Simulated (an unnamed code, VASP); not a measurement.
# Cross-check of PbO between VASP and the unnamed code, part 2 of 2

One calculation is typed for both programs; each brings its own data sets. How far apart do they land? The cell is taken from a series of runs on this material, whose earlier steps may have relaxed, scaled, displaced or heated it; both programs get it as it stands.

VASP 6.6.1 and the unnamed code.

So far: The starting structure; the unnamed code: relaxation of cell and atoms, PBEsol.

**3. VASP: relaxation of cell and atoms, PBEsol**

Level of this step: PBEsol; plane waves and PAW (Pb_d, O) (VASP).

The same cell, functional, mesh and smearing now go to VASP, with its own data sets.

Lines of VASP's logs that name or quote its potential files are left out.

The input, INCAR:

```
SYSTEM = PbO
PREC = Accurate
ENCUT = 600
EDIFF = 1E-07
NELM = 120
ISMEAR = 0
SIGMA = 0.02
LREAL = .FALSE.
ALGO = Normal
GGA = PS
NBANDS = 49
LORBIT = 11
LWAVE = .FALSE.
LCHARG = .FALSE.
ISIF = 3
IBRION = 2
NSW = 80
EDIFFG = -0.005
LASPH = .TRUE.
GGA_COMPAT = .FALSE.
NELMIN = 4
EFERMI = MIDGAP
KPAR = 2
```

The input, POSCAR:

```
PbO
1.0
    5.8760000000      0.0000000000      0.0000000000
    0.0000000000      5.4760000000      0.0000000000
    0.0000000000      0.0000000000      4.7430000000
Pb O
4 4
Direct
    0.2310000000      0.0140000000      0.2500000000
    0.7690000000      0.9860000000      0.7500000000
    0.2310000000      0.4860000000      0.7500000000
    0.7690000000      0.5140000000      0.2500000000
    0.8680000000      0.0820000000      0.2500000000
    0.1320000000      0.9180000000      0.7500000000
    0.8680000000      0.4180000000      0.7500000000
    0.1320000000      0.5820000000      0.2500000000
```

The input, KPOINTS:

```
Automatic mesh
0
Gamma
4 4 6
0 0 0
```

PAW data sets: Pb_d and O (PBE family, release 64).

The run is started by

```bash
mpirun -np 2 vasp_std
```

Numbers of over 12 decimals in the logs are rounded to 6 here.

What it wrote:

```text
[banner, memory and clock lines left out]
running    2 mpi-ranks, on    1 nodes
 distrk:  each k-point on    1 cores,    2 groups
 distr:  one band on    1 cores,    1 groups

 POSCAR found type information on POSCAR PbO
 POSCAR found :  2 types and       8 ions
|                                                                             |
|               ----> ADVICE to this user running VASP <----                  |
|                                                                             |
|     You enforced a specific xc type in the INCAR file but a different       |
|     [... a line on the potential file left out ...]
|     I HOPE YOU KNOW WHAT YOU ARE DOING!                                     |
|                                                                             |

 LDA part: xc-table for (Slater+PW92), standard interpolation
 POSCAR, INCAR and KPOINTS ok, starting setup
 FFT: planning ... GRIDC
 FFT: planning ... GRID_SOFT
 FFT: planning ... GRID
 WAVECAR not read
 entering main loop
       N       E                     dE             d eps       ncg     rms          rms(c)
DAV:   1     0.115616844422E+04    0.11562E+04   -0.41640E+04  3528   0.218E+03
DAV:   2     0.155664220577E+03   -0.10005E+04   -0.96171E+03  3608   0.587E+02
DAV:   3    -0.380873914930E+02   -0.19375E+03   -0.18288E+03  4585   0.266E+02
DAV:   4    -0.529840491616E+02   -0.14897E+02   -0.14724E+02  4637   0.740E+01
DAV:   5    -0.533210128242E+02   -0.33696E+00   -0.33656E+00  4228   0.117E+01    0.158E+01
DAV:   6    -0.456657923901E+02    0.76552E+01   -0.37517E+01  5111   0.420E+01    0.747E+00
DAV:   7    -0.453717814671E+02    0.29401E+00   -0.52974E+00  4713   0.134E+01    0.364E+00
DAV:   8    -0.453178205529E+02    0.53961E-01   -0.13882E+00  5128   0.601E+00    0.137E+00
DAV:   9    -0.452690917299E+02    0.48729E-01   -0.14081E-01  5050   0.354E+00    0.265E-01
DAV:  10    -0.452729756962E+02   -0.38840E-02   -0.29144E-02  4661   0.113E+00    0.107E-01
DAV:  11    -0.452727671530E+02    0.20854E-03   -0.22579E-03  5714   0.414E-01    0.447E-02
DAV:  12    -0.452727915149E+02   -0.24362E-04   -0.41063E-04  4523   0.129E-01    0.588E-02
DAV:  13    -0.452727501384E+02    0.41376E-04   -0.79142E-05  5144   0.563E-02    0.218E-02
DAV:  14    -0.452727433774E+02    0.67610E-05   -0.18114E-05  4339   0.237E-02    0.359E-03
DAV:  15    -0.452727422549E+02    0.11225E-05   -0.16070E-06  4294   0.701E-03    0.840E-04
DAV:  16    -0.452727425914E+02   -0.33654E-06   -0.13411E-07  2675   0.459E-03    0.121E-03
DAV:  17    -0.452727425420E+02    0.49404E-07   -0.47899E-08  2357   0.337E-03
   1 F= -.45272743E+02 E0= -.45272743E+02  d E =-.452727E+02
[... from here on, the cycles between the ionic steps are left out ...]
   2 F= -.45562905E+02 E0= -.45562905E+02  d E =-.290162E+00
  14 F= -.45636023E+02 E0= -.45636023E+02  d E =-.708109E-03
  15 F= -.45636611E+02 E0= -.45636611E+02  d E =-.129635E-02
  16 F= -.45636966E+02 E0= -.45636966E+02  d E =-.354623E-03
  17 F= -.45637165E+02 E0= -.45637165E+02  d E =-.554031E-03
  18 F= -.45637581E+02 E0= -.45637581E+02  d E =-.416500E-03
  19 F= -.45637866E+02 E0= -.45637866E+02  d E =-.701130E-03
  20 F= -.45637873E+02 E0= -.45637873E+02  d E =-.708519E-03
  21 F= -.45638015E+02 E0= -.45638015E+02  d E =-.141955E-03
  22 F= -.45638024E+02 E0= -.45638024E+02  d E =-.150120E-03
 curvature:  -2.22 expect dE=-0.243E-03 dE for cont linesearch -0.248E-06
 trial: gam= 0.37383 g(F)=  0.562E-04 g(S)=  0.534E-04 ort = 0.934E-05 (trialstep = 0.106E+01)
 search vector abs. value=  0.226E-03
 bond charge predicted
       N       E                     dE             d eps       ncg     rms          rms(c)
DAV:   1    -0.456379771540E+02    0.46385E-04   -0.66934E-02  3534   0.133E+00    0.713E-02
DAV:   2    -0.456381348962E+02   -0.15774E-03   -0.28268E-03  5038   0.398E-01    0.390E-02
DAV:   3    -0.456380904019E+02    0.44494E-04   -0.86493E-05  5107   0.739E-02    0.182E-02
DAV:   4    -0.456380790218E+02    0.11380E-04   -0.28101E-05  4988   0.450E-02    0.286E-03
DAV:   5    -0.456380796875E+02   -0.66570E-06   -0.84659E-06  4074   0.270E-02    0.241E-03
DAV:   6    -0.456380795219E+02    0.16557E-06   -0.18636E-07  2521   0.537E-03    0.817E-04
DAV:   7    -0.456380795253E+02   -0.34270E-08   -0.12719E-07  1963   0.258E-03
  23 F= -.45638080E+02 E0= -.45638080E+02  d E =-.559456E-04
 trial-energy change:   -0.000056  1 .order   -0.000055   -0.000120    0.000010
 step:   0.9794(harm=  0.9753)  dis= 0.00121  next Energy=   -45.638080 (dE=-0.563E-04)
 reached required accuracy - stopping structural energy minimisation
```

From OUTCAR (step 3):

```text
ion  position               nearest neighbor table
   1  0.231  0.014  0.250-   5 2.17   8 2.44   6 2.50   6 2.50   3 3.51   3 3.51   2 3.61   2 3.61
                             3 3.74   3 3.74   4 3.86   4 3.86   2 3.95   2 3.95
   2  0.769  0.986  0.750-   6 2.17   7 2.44   5 2.50   5 2.50   4 3.51   4 3.51   1 3.61   1 3.61
                             4 3.74   4 3.74   3 3.86   3 3.86   1 3.95   1 3.95
   3  0.231  0.486  0.750-   7 2.17   6 2.44   8 2.50   8 2.50   1 3.51   1 3.51   4 3.61   4 3.61
                             1 3.74   1 3.74   2 3.86   2 3.86   4 3.95   4 3.95
   4  0.769  0.514  0.250-   8 2.17   5 2.44   7 2.50   7 2.50   2 3.51   2 3.51   3 3.61   3 3.61
                             2 3.74   2 3.74   1 3.86   1 3.86   3 3.95   3 3.95
   5  0.868  0.082  0.250-   1 2.17   4 2.44   2 2.50   2 2.50
   6  0.132  0.918  0.750-   2 2.17   3 2.44   1 2.50   1 2.50
   7  0.868  0.418  0.750-   3 2.17   2 2.44   4 2.50   4 2.50
   8  0.132  0.582  0.250-   4 2.17   1 2.44   3 2.50   3 2.50

  LATTYP: Found a simple orthorhombic cell.
 ALAT       =     4.7430000000
 B/A-ratio  =     1.1545435378
 C/A-ratio  =     1.2388783470

 Subroutine GETGRP returns: Found  8 space group operations
 (whereof  2 operations were pure point group operations)

The static configuration has the point symmetry S_2 .
 The point group associated with its full space group is D_2h.

 Found     36 irreducible k-points:

   k-points           NKPTS =     36   k-points in BZ     NKDIM =     36   number of bands    NBANDS=     49

   dimension x,y,z NGX =    48 NGY =   48 NGZ =   40
   dimension x,y,z NGXF=    96 NGYF=   96 NGZF=   80

   ENCUT  =  600.0 eV  44.10 Ry    6.64 a.u.  11.74 10.94  9.47*2*pi/ulx,y,z

   NELECT =      80.0000    total number of electrons

 k-points in reciprocal lattice and weights: Automatic mesh
   0.00000000  0.00000000  0.00000000       0.010
   0.25000000  0.00000000  0.00000000       0.021
   0.50000000  0.00000000  0.00000000       0.010
   0.00000000  0.25000000  0.00000000       0.021
   0.25000000  0.25000000  0.00000000       0.042
   0.50000000  0.25000000  0.00000000       0.021
   0.00000000  0.50000000  0.00000000       0.010
   0.25000000  0.50000000  0.00000000       0.021
   0.50000000  0.50000000  0.00000000       0.010
[...]
0.25000000  0.50000000  0.50000000       0.021
   0.50000000  0.50000000  0.50000000       0.010

 average (electrostatic) potential at core
       1 -90.8414       2 -90.8414       3 -90.8414       4 -90.8414       5 -69.1084
       6 -69.1084       7 -69.1084       8 -69.1084

 E-fermi :   5.6650

 k-point     1 :       0.0000    0.0000    0.0000
  band No.  band energies     occupation
    ...
     36       2.7814      2.00000
     37       3.3272      2.00000
     38       3.4368      2.00000
     39       4.3006      2.00000
     40       4.5955      2.00000
     41       7.9585      0.00000
     42       8.4529      0.00000
     43       9.2408      0.00000
     44       9.8896      0.00000
     45      10.2100      0.00000
    ...

 k-point     2 :       0.2500    0.0000    0.0000
  band No.  band energies     occupation
    ...
     36       2.9996      2.00000
     37       3.3017      2.00000
     38       3.5871      2.00000
     39       4.4822      2.00000
     40       4.5299      2.00000
     41       7.2162      0.00000
     42       8.5942      0.00000
     43       8.6980      0.00000
     44      10.0656      0.00000
     45      10.0804      0.00000
    ...

 k-point     3 :       0.5000    0.0000    0.0000
  band No.  band energies     occupation
    ...
     36       3.0028      2.00000
     37       3.2743      2.00000
     38       3.9971      2.00000
     39       4.1613      2.00000
     40       4.6522      2.00000
     41       7.3039      0.00000
     42       7.7412      0.00000
     43       8.3855      0.00000
     44       9.4162      0.00000
     45      10.7140      0.00000
    ...

  Total        0.0309502      0.0016887      0.0103011      0.0000000     -0.0000000      0.0000000
  in kB        0.3223512      0.0175882      0.1072881      0.0000000     -0.0000000      0.0000000
  external PRESSURE =       0.1490758 kB  Pullay stress =       0.0000000 kB

  energy-cutoff  :      600.00
  volume of cell :      153.83
      direct lattice vectors                 reciprocal lattice vectors
     5.908466479  0.000000000  0.000000000     0.169248654  0.000000000  0.000000000
     0.000000000  5.520800003  0.000000000     0.000000000  0.181133169  0.000000000
     0.000000000 -0.000000000  4.715932175     0.000000000 -0.000000000  0.212047155

 POSITION                                       TOTAL-FORCE (eV/Angst)
 -----------------------------------------------------------------------------------
      1.36158      5.46194      1.17898         0.004150      0.001588      0.000000
      4.54688      0.05886      3.53695        -0.004150     -0.001588     -0.000000
      1.36158      2.81926      3.53695         0.004150     -0.001588     -0.000000
      4.54688      2.70154      1.17898        -0.004150      0.001588      0.000000
      5.10108      0.50409      1.17898         0.003369      0.000719      0.000000
      0.80739      5.01671      3.53695        -0.003369     -0.000719     -0.000000
      5.10108      2.25631      3.53695         0.003369     -0.000719     -0.000000
      0.80739      3.26449      1.17898        -0.003369      0.000719      0.000000
 -----------------------------------------------------------------------------------
    total drift:                                0.000000      0.000000      0.000000

  FREE ENERGIE OF THE ION-ELECTRON SYSTEM (eV)
  ---------------------------------------------------
  free  energy   TOTEN  =       -45.6380795253 eV

  energy  without entropy=      -45.6380795253  energy(sigma->0) =      -45.63807953

 reached required accuracy - stopping structural energy minimisation

 total charge
# of ion       s       p       d       tot
------------------------------------------
    1        1.389   0.611   9.876  11.876
    2        1.389   0.611   9.876  11.876
    3        1.389   0.611   9.876  11.876
    4        1.389   0.611   9.876  11.876
    5        1.570   3.361   0.000   4.931
    6        1.570   3.361   0.000   4.931
    7        1.570   3.361   0.000   4.931
    8        1.570   3.361   0.000   4.931
--------------------------------------------------
tot         11.836  15.890  39.503  67.229

[... 3 further parts left out ...]
```

CONTCAR:

```
PbO
   1.00000000000000
     5.9084664792790473    0.0000000000000000    0.0000000000000000
     0.0000000000000000    5.5208000031907805    0.0000000000000000
     0.0000000000000000   -0.0000000000000000    4.7159321746527239
  Pb              O
     4     4
Direct
     0.2304458803704864    0.9893387028149128    0.2500000000000000
     0.7695541196295136    0.0106612971850874    0.7500000000000000
     0.2304458803704864    0.5106612971850872    0.7500000000000000
     0.7695541196295136    0.4893387028149128    0.2500000000000000
     0.8633510029311732    0.0913080686237233    0.2500000000000000
     0.1366489970688269    0.9086919313762766    0.7500000000000000
     0.8633510029311732    0.4086919313762769    0.7500000000000000
     0.1366489970688269    0.5913080686237234    0.2500000000000000
```

**4. Side by side**

Known differences besides the potentials themselves: the cutoff is 570 eV in the unnamed code and 600 eV in VASP; the unnamed code makes its cores anew for this functional, VASP keeps those of its PBE data sets; the unnamed code adds a Pulay correction to the stress that steers its cell, VASP none. Total energies have different zeros and are not compared.

Compared:

| quantity | unnamed code | VASP | difference |
| --- | --- | --- | --- |
| volume (Å³) | 155.11 | 153.83 | +0.83 % |
| edge a after relaxation, in the typed setting (Å) | 5.943 | 5.909 | +0.59 % |
| edge b after relaxation, in the typed setting (Å) | 5.538 | 5.521 | +0.32 % |
| edge c after relaxation, in the typed setting (Å) | 4.712 | 4.716 | -0.07 % |

**5. Results**

```yaml
difference_in_volume_relaxation_of_cell_and_atoms_pbesol: 0.83 %
```

**Reading.** The difference in volume is 0.83 % (relaxation of cell and atoms, PBEsol), within the 1.2 % picked in this series as the mark of a large difference, as far as the stopping tolerances let one tell. 1 further pair of this series is not shown here. Such differences can come from data sets, numerical settings and the points named under the comparisons, not from the functional's error against experiment.

[Lines on the potential files, build, host, timing and source positions are cut from VASP's logs without a mark.]

[Logs are printed without paths, hosts, clocks, repeated set-up lines and the standing remarks that a program may print on its own settings, such as how far it seeks lower states.]

[Hosts, paths, dates, database ids (printed as entryN), source tags and the programs' standing remarks are cut or masked in the printed files.]

[VASP runs that did not converge can be left out without a line of their own.]
